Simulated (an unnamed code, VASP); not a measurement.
## CSeS: VASP beside the unnamed code

Aim: how closely do two programs agree when they are given the same cell, functional and k mesh? The cell is taken from a series of runs on this material, whose earlier steps may have relaxed, scaled, displaced or heated it; both programs get it as it stands.

Program: the unnamed code. Level of theory: plane waves, with VASP 6.6.1 beside it; PBE and RPBE. Results are calculated unless marked as measured.

## (1) The structure

It takes space group Cmc2_1 (No. 36, orthorhombic). Conventional cell: a = 7.067 Å, b = 6.203 Å, c = 9.929 Å, α = 90.00°, β = 90.00°, γ = 90.00°. Nearest to Se lie 1 C at 1.67 Å. Nearest to S lie 1 C at 1.53 Å. C has 1 S at 1.53 Å and 1 Se at 1.67 Å nearest. As first built, before any earlier steps moved the atoms or strained the cell (in the runner's words): half of the S replaced by Se in the Cmce structure of CS2. Farther neighbours and most contacts between anions are not listed.

As a file:

```xyz
6
Lattice="3.5337 -3.1017 0.0000 3.5337 3.1017 0.0000 0.0000 0.0000 9.9286" Properties=species:S:1:pos:R:3 pbc="T T T"
Se    3.5337    2.0235    3.7086
Se    3.5337    1.0782    8.6729
S     3.5337   -2.1519    6.1833
S     3.5337   -0.9498    1.2190
C     3.5337    0.0188    0.0367
C     3.5337    3.0829    5.0010
```

## (2) VASP: single point, PBE, pair 1

With cell and atoms fixed, the geometry can't cause a difference; cores, projectors, grids and the points listed under the comparison can.

Lines of VASP's logs that name or quote its potential files are left out.

INCAR

```
SYSTEM = CSeS
PREC = Accurate
ENCUT = 520
EDIFF = 1E-06
NELM = 120
ISMEAR = 0
SIGMA = 0.01
LREAL = .FALSE.
ALGO = Normal
GGA = PE
NBANDS = 22
LORBIT = 11
LWAVE = .FALSE.
LCHARG = .FALSE.
ISIF = 2
LASPH = .TRUE.
GGA_COMPAT = .FALSE.
EFERMI = MIDGAP
KPAR = 2
```

POSCAR

```
CSeS
1.0
    3.5337401938     -3.1017094122      0.0000000000
    3.5337401938      3.1017094122      0.0000000000
    0.0000000000      0.0000000000      9.9286155390
Se S C
2 2 2
Direct
    0.1738071974      0.8261928026      0.3735269694
    0.3261928026      0.6738071974      0.8735269694
    0.8468921414      0.1531078586      0.6227803012
    0.6531078586      0.3468921414      0.1227803012
    0.4969696847      0.5030303153      0.0036927293
    0.0030303153      0.9969696847      0.5036927293
```

KPOINTS

```
Automatic mesh
0
Gamma
5 5 3
0 0 0
```

PAW data sets: Se, S and C (PBE family, release 64).

The run is started by

```bash
> mpirun -np 2 vasp_std
```

Numbers of over 12 decimals in the logs are rounded to 6 here.

Output:

```text
[banner, memory and clock lines left out]
running    2 mpi-ranks, on    1 nodes
 distrk:  each k-point on    1 cores,    2 groups
 distr:  one band on    1 cores,    1 groups

 POSCAR found type information on POSCAR SeS C
 POSCAR found :  3 types and       6 ions
 LDA part: xc-table for (Slater+PW92), standard interpolation
 POSCAR, INCAR and KPOINTS ok, starting setup
 FFT: planning ... GRIDC
 FFT: planning ... GRID_SOFT
 FFT: planning ... GRID
 WAVECAR not read
 entering main loop
       N       E                     dE             d eps       ncg     rms          rms(c)
DAV:   1     0.201492875615E+03    0.20149E+03   -0.12402E+04   792   0.116E+03
DAV:   2    -0.106225466954E+02   -0.21212E+03   -0.20555E+03  1150   0.213E+02
DAV:   3    -0.327153155248E+02   -0.22093E+02   -0.21822E+02   966   0.770E+01
DAV:   4    -0.332752647667E+02   -0.55995E+00   -0.55778E+00   950   0.148E+01
DAV:   5    -0.332936868251E+02   -0.18422E-01   -0.18416E-01  1058   0.249E+00    0.247E+01
DAV:   6    -0.310321573605E+02    0.22615E+01   -0.70560E+00   810   0.168E+01    0.101E+01
DAV:   7    -0.308586354843E+02    0.17352E+00   -0.14006E+00   990   0.743E+00    0.745E+00
DAV:   8    -0.308563936211E+02    0.22419E-02   -0.29138E-01   966   0.278E+00    0.938E-01
DAV:   9    -0.308327970601E+02    0.23597E-01   -0.57687E-02   952   0.144E+00    0.131E+00
DAV:  10    -0.308332097999E+02   -0.41274E-03   -0.70196E-03   936   0.492E-01    0.827E-01
DAV:  11    -0.308323532253E+02    0.85657E-03   -0.33499E-03   960   0.314E-01    0.715E-01
DAV:  12    -0.308324622831E+02   -0.10906E-03   -0.87967E-04   912   0.185E-01    0.262E-01
DAV:  13    -0.308324930987E+02   -0.30816E-04   -0.44084E-05   990   0.423E-02    0.146E-01
DAV:  14    -0.308324788168E+02    0.14282E-04   -0.15882E-05   930   0.236E-02    0.773E-02
DAV:  15    -0.308324751793E+02    0.36376E-05   -0.12480E-05   918   0.197E-02    0.444E-02
DAV:  16    -0.308324760853E+02   -0.90599E-06   -0.78920E-07   540   0.563E-03
   1 F= -.30832476E+02 E0= -.30832476E+02  d E =0.000000E+00
```

From OUTCAR (step 2):

```text
ion  position               nearest neighbor table
   1  0.174  0.826  0.374-   6 1.67
   2  0.326  0.674  0.874-   5 1.67
   3  0.847  0.153  0.623-   6 1.53
   4  0.653  0.347  0.123-   5 1.53
   5  0.497  0.503  0.004-   4 1.53   2 1.67
   6  0.003  0.997  0.504-   3 1.53   1 1.67

  LATTYP: Found a base centered orthorhombic cell.
 ALAT       =     6.2034188244
 B/A-ratio  =     1.1392879616
 C/A-ratio  =     1.6005070462

 Subroutine GETGRP returns: Found  4 space group operations
 (whereof  2 operations were pure point group operations)

The static configuration has the point symmetry C_1h.
 The point group associated with its full space group is C_2v.

 Found     18 irreducible k-points:

   k-points           NKPTS =     18   k-points in BZ     NKDIM =     18   number of bands    NBANDS=     22

   dimension x,y,z NGX =    36 NGY =   36 NGZ =   80
   dimension x,y,z NGXF=    72 NGYF=   72 NGZF=  160

   ENCUT  =  520.0 eV  38.22 Ry    6.18 a.u.   8.74  8.74 18.46*2*pi/ulx,y,z

   NELECT =      32.0000    total number of electrons

 k-points in reciprocal lattice and weights: Automatic mesh
   0.00000000  0.00000000  0.00000000       0.013
   0.20000000  0.00000000  0.00000000       0.053
   0.40000000  0.00000000  0.00000000       0.053
   0.20000000  0.20000000  0.00000000       0.027
   0.40000000  0.20000000  0.00000000       0.053
  -0.40000000  0.20000000  0.00000000       0.053
  -0.20000000  0.20000000  0.00000000       0.027
   0.40000000  0.40000000  0.00000000       0.027
  -0.40000000  0.40000000  0.00000000       0.027
[...]
0.40000000  0.40000000  0.33333333       0.053
  -0.40000000  0.40000000  0.33333333       0.053

 average (electrostatic) potential at core
       1 -58.9791       2 -58.9791       3 -92.6413       4 -92.6413       5 -56.9378
       6 -56.9378

 E-fermi :  -0.3030

 k-point     1 :       0.0000    0.0000    0.0000
  band No.  band energies     occupation
    ...
     12      -4.6694      2.00000
     13      -2.3381      2.00000
     14      -2.1874      2.00000
     15      -2.0643      2.00000
     16      -1.8882      2.00000
     17       1.3368      0.00000
     18       1.3397      0.00000
     19       1.8616      0.00000
     20       1.9673      0.00000
     21       3.0562      0.00000
    ...

 k-point     2 :       0.2000    0.0000    0.0000
  band No.  band energies     occupation
    ...
     12      -4.7239      2.00000
     13      -2.2353      2.00000
     14      -2.1864      2.00000
     15      -2.0276      2.00000
     16      -1.9319      2.00000
     17       1.3474      0.00000
     18       1.3866      0.00000
     19       1.7397      0.00000
     20       1.8464      0.00000
     21       3.6789      0.00000
    ...

 k-point     3 :       0.4000    0.0000    0.0000
  band No.  band energies     occupation
    ...
     12      -4.7504      2.00000
     13      -2.1761      2.00000
     14      -2.0853      2.00000
     15      -2.0700      2.00000
     16      -1.9760      2.00000
     17       1.4450      0.00000
     18       1.5198      0.00000
     19       1.6120      0.00000
     20       1.6646      0.00000
     21       4.5498      0.00000
    ...

  Total        0.0702920      4.1555766      6.1083243      0.0000000      0.0000000      0.0000000
  in kB        0.5174426     30.5905621     44.9653788      0.0000000      0.0000000      0.0000000
  external PRESSURE =      25.3577945 kB  Pullay stress =       0.0000000 kB

  energy-cutoff  :      520.00
  volume of cell :      217.65
      direct lattice vectors                 reciprocal lattice vectors
     3.533740194 -3.101709412  0.000000000     0.141493141 -0.161201432  0.000000000
     3.533740194  3.101709412  0.000000000     0.141493141  0.161201432  0.000000000
     0.000000000  0.000000000  9.928615539     0.000000000  0.000000000  0.100718977

 POSITION                                       TOTAL-FORCE (eV/Angst)
 -----------------------------------------------------------------------------------
      3.53374      2.02351      3.70861         0.000000     -1.034362     -1.256274
      3.53374      1.07820      8.67291         0.000000      1.034362     -1.256274
      3.53374     -2.15192      6.18335         0.000000      0.959582      1.155719
      3.53374     -0.94979      1.21904         0.000000     -0.959582      1.155719
      3.53374      0.01880      0.03666         0.000000     -0.080185      0.100555
      3.53374      3.08291      5.00097         0.000000      0.080185      0.100555
 -----------------------------------------------------------------------------------
    total drift:                                0.000000     -0.000000     -0.000029

  FREE ENERGIE OF THE ION-ELECTRON SYSTEM (eV)
  ---------------------------------------------------
  free  energy   TOTEN  =       -30.8324760853 eV

  energy  without entropy=      -30.8324760853  energy(sigma->0) =      -30.83247609

 total charge
# of ion       s       p       d       tot
------------------------------------------
    1        1.476   2.394   0.087   3.957
    2        1.476   2.394   0.087   3.957
    3        1.362   2.428   0.000   3.790
    4        1.362   2.428   0.000   3.790
    5        0.907   1.578   0.000   2.486
    6        0.907   1.578   0.000   2.486
--------------------------------------------------
tot          7.490  12.801   0.174  20.465

[... 3 further parts left out ...]
```

The run ends at a pressure of 2.54 GPa, with forces up to 1.6 eV/Å.

## (3) the unnamed code: single point, PBE, pair 1

The unnamed code runs on its default PAW (the set named soft_2) files.

The same cell, functional and mesh now go to the unnamed code, which takes its cutoff from its data sets.

input.yaml

```yaml
crystal:
  lattice:
    - [3.5337401938, -3.1017094122, 0.0]
    - [3.5337401938, 3.1017094122, 0.0]
    - [0.0, 0.0, 9.928615539]
  atoms:
    - { symbol: Se, position: [0.1738071974, 0.8261928026, 0.3735269694] }
    - { symbol: Se, position: [0.3261928026, 0.6738071974, 0.8735269694] }
    - { symbol: S, position: [0.8468921414, 0.1531078586, 0.6227803012] }
    - { symbol: S, position: [0.6531078586, 0.3468921414, 0.1227803012] }
    - { symbol: C, position: [0.4969696847, 0.5030303153, 0.0036927293] }
    - { symbol: C, position: [0.0030303153, -0.0030303153, 0.5036927293] }
kpoints:
  mp_grid: { grid: [5, 5, 3] }
scf:
  occupations: { method: fixed }
hamiltonian:
  xc: pbe
  pseudopotentials: { kind: paw }
output:
  optics:
    e_range: [0, 30]
    de: 0.05
    sigma: 0.1
    nscf_kmesh: { grid: [5, 5, 3] }
    bands: auto
```

The run is started by

```bash
> dft run input.yaml --threads 2 --pin off --max-ram 5120MiB --backend cpu --events-out ev --progress --plain --runs-dir out
```

Output:

```text
Engine: dft, aarch64-unknown-linux-gnu
Pseudopotentials: kind: paw
Pseudopotential: Se, paw, valence charge 16, recommended cutoff 420 eV (normal), Se.paw
Pseudopotential: S, paw, valence charge 6, recommended cutoff 420 eV (normal), S.paw
Pseudopotential: C, paw, valence charge 4, recommended cutoff 420 eV (normal), C.paw
Functional definition: PBE
  parameter kappa = 0.804
  parameter beta = 0.066725
  exchange = pbe_x(kappa = kappa, mu = beta*pi^2/3)
  correlation = pbe_c(beta = beta)
Crystal: 6 atoms, lattice volume = 217.648 Å³
Basis set: ecut = 420 eV, 4273 PW (Γ)
Bands: 32, of which v1, the nominal top of the filled ones, is band 26 counted from 1 (25 counted from 0)
Symmetry: 4 space group operations
Space group: Cmc21 (ITA 36), of the structure as read, at distance tolerance 6.0e-5 Å
k-points: 18 of 75 (time reversal used)
Non-local potential: Se, projectors of the file, l = 0: 2, l = 1: 2, l = 2: 3, l = 3: 1
Non-local potential: S, projectors of the file, l = 0: 2, l = 1: 2, l = 2: 2
Non-local potential: C, projectors of the file, l = 0: 2, l = 1: 2, l = 2: 1
PAW form: soft (Blöchl's): semilocal exchange-correlation on the pseudo side does not see the compensation charge
PAW one-centre angular grid: Se, 590 points (default); XC on 64 Gauss nodes
PAW one-centre angular grid: S, 110 points (default); XC on 64 Gauss nodes
PAW one-centre angular grid: C, 110 points (default); XC on 64 Gauss nodes
Initial density: superposition of atomic densities (neutral atoms: chi_scale 0, normalization atom), corrected by the library's trained network
Initial wavefunctions: pseudopotential atomic-orbital guess
Functional: x = pbe(κ = 0.804, μ = 0.219515), c = pbe(β = 0.066725)
SCF iter   1: F=—  HF=-13241.221071 eV  |F-HF|=—  |Δ(HF+E_count)|=         —  Δρ=2.50e-3  dr2=2.10e-2  ethr=1.77e-3  ⟨swp⟩=5.0  Hψ=2158  notcnv=0  defer=67
preconditioner: auto → Resta (q_TF=auto, 2.149 Å⁻¹)  ε∞=3.0  [insulator: Δε(μ)=3.018 eV  Ē_g=9.949 eV  n_scr=38 (ndim 8)  ℏωp=14.2 eV  f_vac=0.275  ε∞_Penn≈3.0]
SCF iter   2: F=—  HF=-13241.213008 eV  |F-HF|=—  |Δ(HF+E_count)|=   8.06e-3  Δρ=1.05e-3  dr2=3.46e-3  ethr=4.05e-5  ⟨swp⟩=2.8  Hψ=1055  notcnv=0  defer=72
SCF iter   3: F=—  HF=-13241.213049 eV  |F-HF|=—  |Δ(HF+E_count)|=   4.12e-5  Δρ=4.34e-4  dr2=2.91e-4  ethr=6.66e-6  ⟨swp⟩=2.0  Hψ=824  notcnv=0  defer=72
SCF iter   4: F=—  HF=-13241.214159 eV  |F-HF|=—  |Δ(HF+E_count)|=   1.11e-3  Δρ=1.29e-4  dr2=7.97e-5  ethr=5.60e-7  ⟨swp⟩=2.0  Hψ=864  notcnv=0  defer=72
SCF iter   5: F=—  HF=-13241.214165 eV  |F-HF|=—  |Δ(HF+E_count)|=   6.20e-6  Δρ=5.70e-5  dr2=1.12e-5  ethr=1.53e-7  ⟨swp⟩=2.0  Hψ=717  notcnv=0  defer=36
SCF iter   6: F=—  HF=-13241.214173 eV  |F-HF|=—  |Δ(HF+E_count)|=   7.94e-6  Δρ=3.09e-5  dr2=3.92e-6  ethr=2.16e-8  ⟨swp⟩=2.8  Hψ=1098  notcnv=0  defer=36
SCF iter   7: F=—  HF=-13241.214256 eV  |F-HF|=—  |Δ(HF+E_count)|=   8.27e-5  Δρ=1.04e-5  dr2=4.14e-7  ethr=7.53e-9  ⟨swp⟩=3.0  Hψ=851  notcnv=0  defer=36
SCF iter   8: F=—  HF=-13241.214256 eV  |F-HF|=—  |Δ(HF+E_count)|=   4.23e-8  Δρ=1.07e-6  dr2=4.26e-9  ethr=7.96e-10  ⟨swp⟩=2.0  Hψ=784  notcnv=0  defer=36
SCF iter   9: F=—  HF=-13241.214256 eV  |F-HF|=—  |Δ(HF+E_count)|=   5.90e-9  Δρ=3.00e-7  dr2=4.05e-10  ethr=8.19e-12  ⟨swp⟩=2.0  Hψ=1008  notcnv=0  defer=36
SCF iter  10: F=—  HF=-13241.214256 eV  |F-HF|=—  |Δ(HF+E_count)|=  3.98e-10  Δρ=1.18e-7  dr2=5.11e-11  ethr=1.00e-12  ⟨swp⟩=2.0  Hψ=1008  notcnv=0  defer=36
SCF iter  11: F=—  HF=-13241.214256 eV  |F-HF|=—  |Δ(HF+E_count)|=  8.91e-11  Δρ=5.77e-8  dr2=1.11e-11  ethr=1.00e-12  ⟨swp⟩=10.4  Hψ=2258  notcnv=0
SCF iter  12: F=-13241.214256 eV  HF=-13241.214256 eV  |F-HF|=1.27e-11  |Δ(HF+E_count)|=  3.64e-12  Δρ=2.36e-8  dr2=2.01e-12  ethr=1.00e-12  ⟨swp⟩=3.0  Hψ=1194  notcnv=0
SCF 1 converged in 12 iterations: F = -13241.214256 eV  dr2 = 2.01e-12
  greatest PAW one-centre occupation: 1.000 electrons in one spin orbital (limit 2), on the Se atom at site 0 (counted from 0), in its partial waves of l = 2
NSCF: frozen V_eff on 18 k-points
NSCF: frozen V_eff on 1 k-points
[...]
WARN: output.optics: on 1 of the rows wanted, those up to 26.220 eV, the energy-loss function is not bounded in the bands left out, and is left empty along some axis. In full: what the bands over the 145 summed would add to eps1, eps2 and the energy-loss function is held between a lower and an upper bound (6 Lanczos steps). eps1, eps2 and their loss function (loss_summed_bands) are given on every row as the summed ba [...]
SCF converged after 12 iterations
Free energy (F): -13241.214256 eV
Harris-Foulkes:  -13241.214256 eV  (|F-HF|=1.27e-11)
Internal energy: -13241.214256 eV  (E = F + TS)
E sigma→0 (E₀):  -13241.214256 eV
Fermi energy:    -0.332276 eV
--- Per-component energies (eV) ---
  E_band       = -1127.768708
  E_kinetic    = 619.549975
  E_local      = -7694.578476  (includes V_loc(G=0)·N_el)
  E_nonlocal   = -1076.032521
  E_hartree    = 3544.417447
  E_xc         = -492.009138
  E_vxc        = -480.478139  (∫ρ·V_xc dr)
  E_paw        = -5221.614266  (= ΣΔE_a)
  E_vpaw       = 414.936794  (= ΣTr[D̂ρ^β])
  E_aug_tail   = -0.001214  (compensation charges beyond the density's cutoff)
  E_ewald      = -2920.946063
  E_smearing   = -0.000000  (= −TS)
  E_closure    = -0.000000  (closes the sum)
  Σ components = -13241.214256   (vs F -13241.214256, Δ=0.00e0)
--- Band table (eV; the first three rows and the last of 18) ---
  k-point 0: bands = [... 22 lower, -0.8671, -0.7161, -0.5933, -0.4171, 2.7991, 2.8020, 3.3232, 3.4280, ... 2 higher]
  k-point 1: bands = [... 22 lower, -0.7951, -0.6573, -0.6459, -0.4970, 2.9314, 2.9340, 3.1938, 3.2471, ... 2 higher]
  k-point 2: bands = [... 22 lower, -0.7644, -0.7152, -0.5566, -0.4609, 2.8091, 2.8485, 3.2002, 3.3074, ... 2 higher]
  k-point 17: bands = [... 22 lower, -0.8555, -0.8344, -0.6002, -0.5195, 2.9014, 2.9044, 3.2794, 3.3724, ... 2 higher]
```

Run time: 4.2 min. Hardware: 2 threads of Arm Neoverse V2, shared host.

Reading the cycles: dr2 is the Hartree energy of the density residual (eV), the measure of convergence; HF is the Harris–Foulkes estimate of the energy, which meets the free energy F at convergence.

## (4) Side by side

Known differences besides the potentials themselves: fixed occupations in the unnamed code, narrow Gaussian smearing in VASP; the data sets hold 52 valence electrons in the unnamed code (on its default PAW (the set named soft_2) files) and 32 in VASP; the cutoff is 420 eV in the unnamed code and 520 eV in VASP. Total energies have different zeros and are not compared.

Both answers:

```tsv
quantity	unnamed code	VASP	difference
gap on the k mesh (eV)	2.989	2.999	-0.010
```

A gap on the mesh is an upper bound, since the band edges may lie between its points.

## (5) VASP: single point, PBE, pair 2

A single point takes one fixed geometry, so differences don't come from the geometry; what else differs is listed under the comparison. The cell compared in this pair holds 231.54 Å³, against 217.65 Å³ for the pair before.

INCAR is that of step 2.

Changes to POSCAR since step 2:

```diff
@@ -2,5 +2,5 @@
 1.0
-    3.5337401938     -3.1017094122      0.0000000000
-    3.5337401938      3.1017094122      0.0000000000
-    0.0000000000      0.0000000000      9.9286155390
+    3.6073808748     -3.1663468730      0.0000000000
+    3.6073808748      3.1663468730      0.0000000000
+    0.0000000000      0.0000000000     10.1355209620
 Se S C
```

KPOINTS is that of step 2.

The run is started by

```bash
> mpirun -np 2 vasp_std
```

Output:

```text
[... set-up lines as in an earlier step ...]
 entering main loop
       N       E                     dE             d eps       ncg     rms          rms(c)
DAV:   1     0.202651346545E+03    0.20265E+03   -0.12210E+04   792   0.115E+03
DAV:   2    -0.943739755904E+01   -0.21209E+03   -0.20585E+03  1142   0.209E+02
DAV:   3    -0.323679769151E+02   -0.22931E+02   -0.22679E+02   972   0.780E+01
DAV:   4    -0.329635793217E+02   -0.59560E+00   -0.59323E+00  1012   0.151E+01
[...]
DAV:  15    -0.309354792429E+02    0.22008E-05   -0.14480E-05  1020   0.221E-02    0.609E-02
DAV:  16    -0.309354804016E+02   -0.11587E-05   -0.92885E-07   534   0.632E-03    0.580E-02
DAV:  17    -0.309354799298E+02    0.47184E-06   -0.27365E-07   474   0.454E-03
   1 F= -.30935480E+02 E0= -.30935480E+02  d E =0.000000E+00
```

From OUTCAR (step 5):

```text
  Total       -0.0014053     -0.1229439     -0.1952338      0.0000000      0.0000000      0.0000000
  in kB       -0.0097242     -0.8507288     -1.3509489      0.0000000      0.0000000      0.0000000
  external PRESSURE =      -0.7371340 kB  Pullay stress =       0.0000000 kB

 POSITION                                       TOTAL-FORCE (eV/Angst)
 -----------------------------------------------------------------------------------
      3.60738      2.06568      3.78589         0.000000     -0.065022     -0.079796
      3.60738      1.10067      8.85365         0.000000      0.065022     -0.079796
      3.60738     -2.19676      6.31220         0.000000     -0.129750     -0.161093
      3.60738     -0.96959      1.24444         0.000000      0.129750     -0.161093
      3.60738      0.01919      0.03743         0.000000     -0.194701      0.240889
      3.60738      3.14716      5.10519         0.000000      0.194701      0.240889
 -----------------------------------------------------------------------------------
    total drift:                                0.000000     -0.000000     -0.001051

  FREE ENERGIE OF THE ION-ELECTRON SYSTEM (eV)
  ---------------------------------------------------
  free  energy   TOTEN  =       -30.9354799298 eV

  energy  without entropy=      -30.9354799298  energy(sigma->0) =      -30.93547993

[... 1 part as in an earlier step ...]

[... 2 further parts left out ...]
[key lines of the parts left out:]
E-fermi :  -0.6246
```

The run ends at a pressure of -0.07 GPa, with forces up to 0.31 eV/Å.

(Part 1 of 2 ends here.)

[Lines on the potential files, build, host, timing and source positions are cut from VASP's logs without a mark.]

[Logs are printed without paths, hosts, clocks, repeated set-up lines and the standing remarks that a program may print on its own settings, such as how far it seeks lower states.]

[Hosts, paths, dates, database ids (printed as entryN), source tags and the programs' standing remarks are cut or masked in the printed files.]

[VASP runs that did not converge can be left out without a line of their own.]
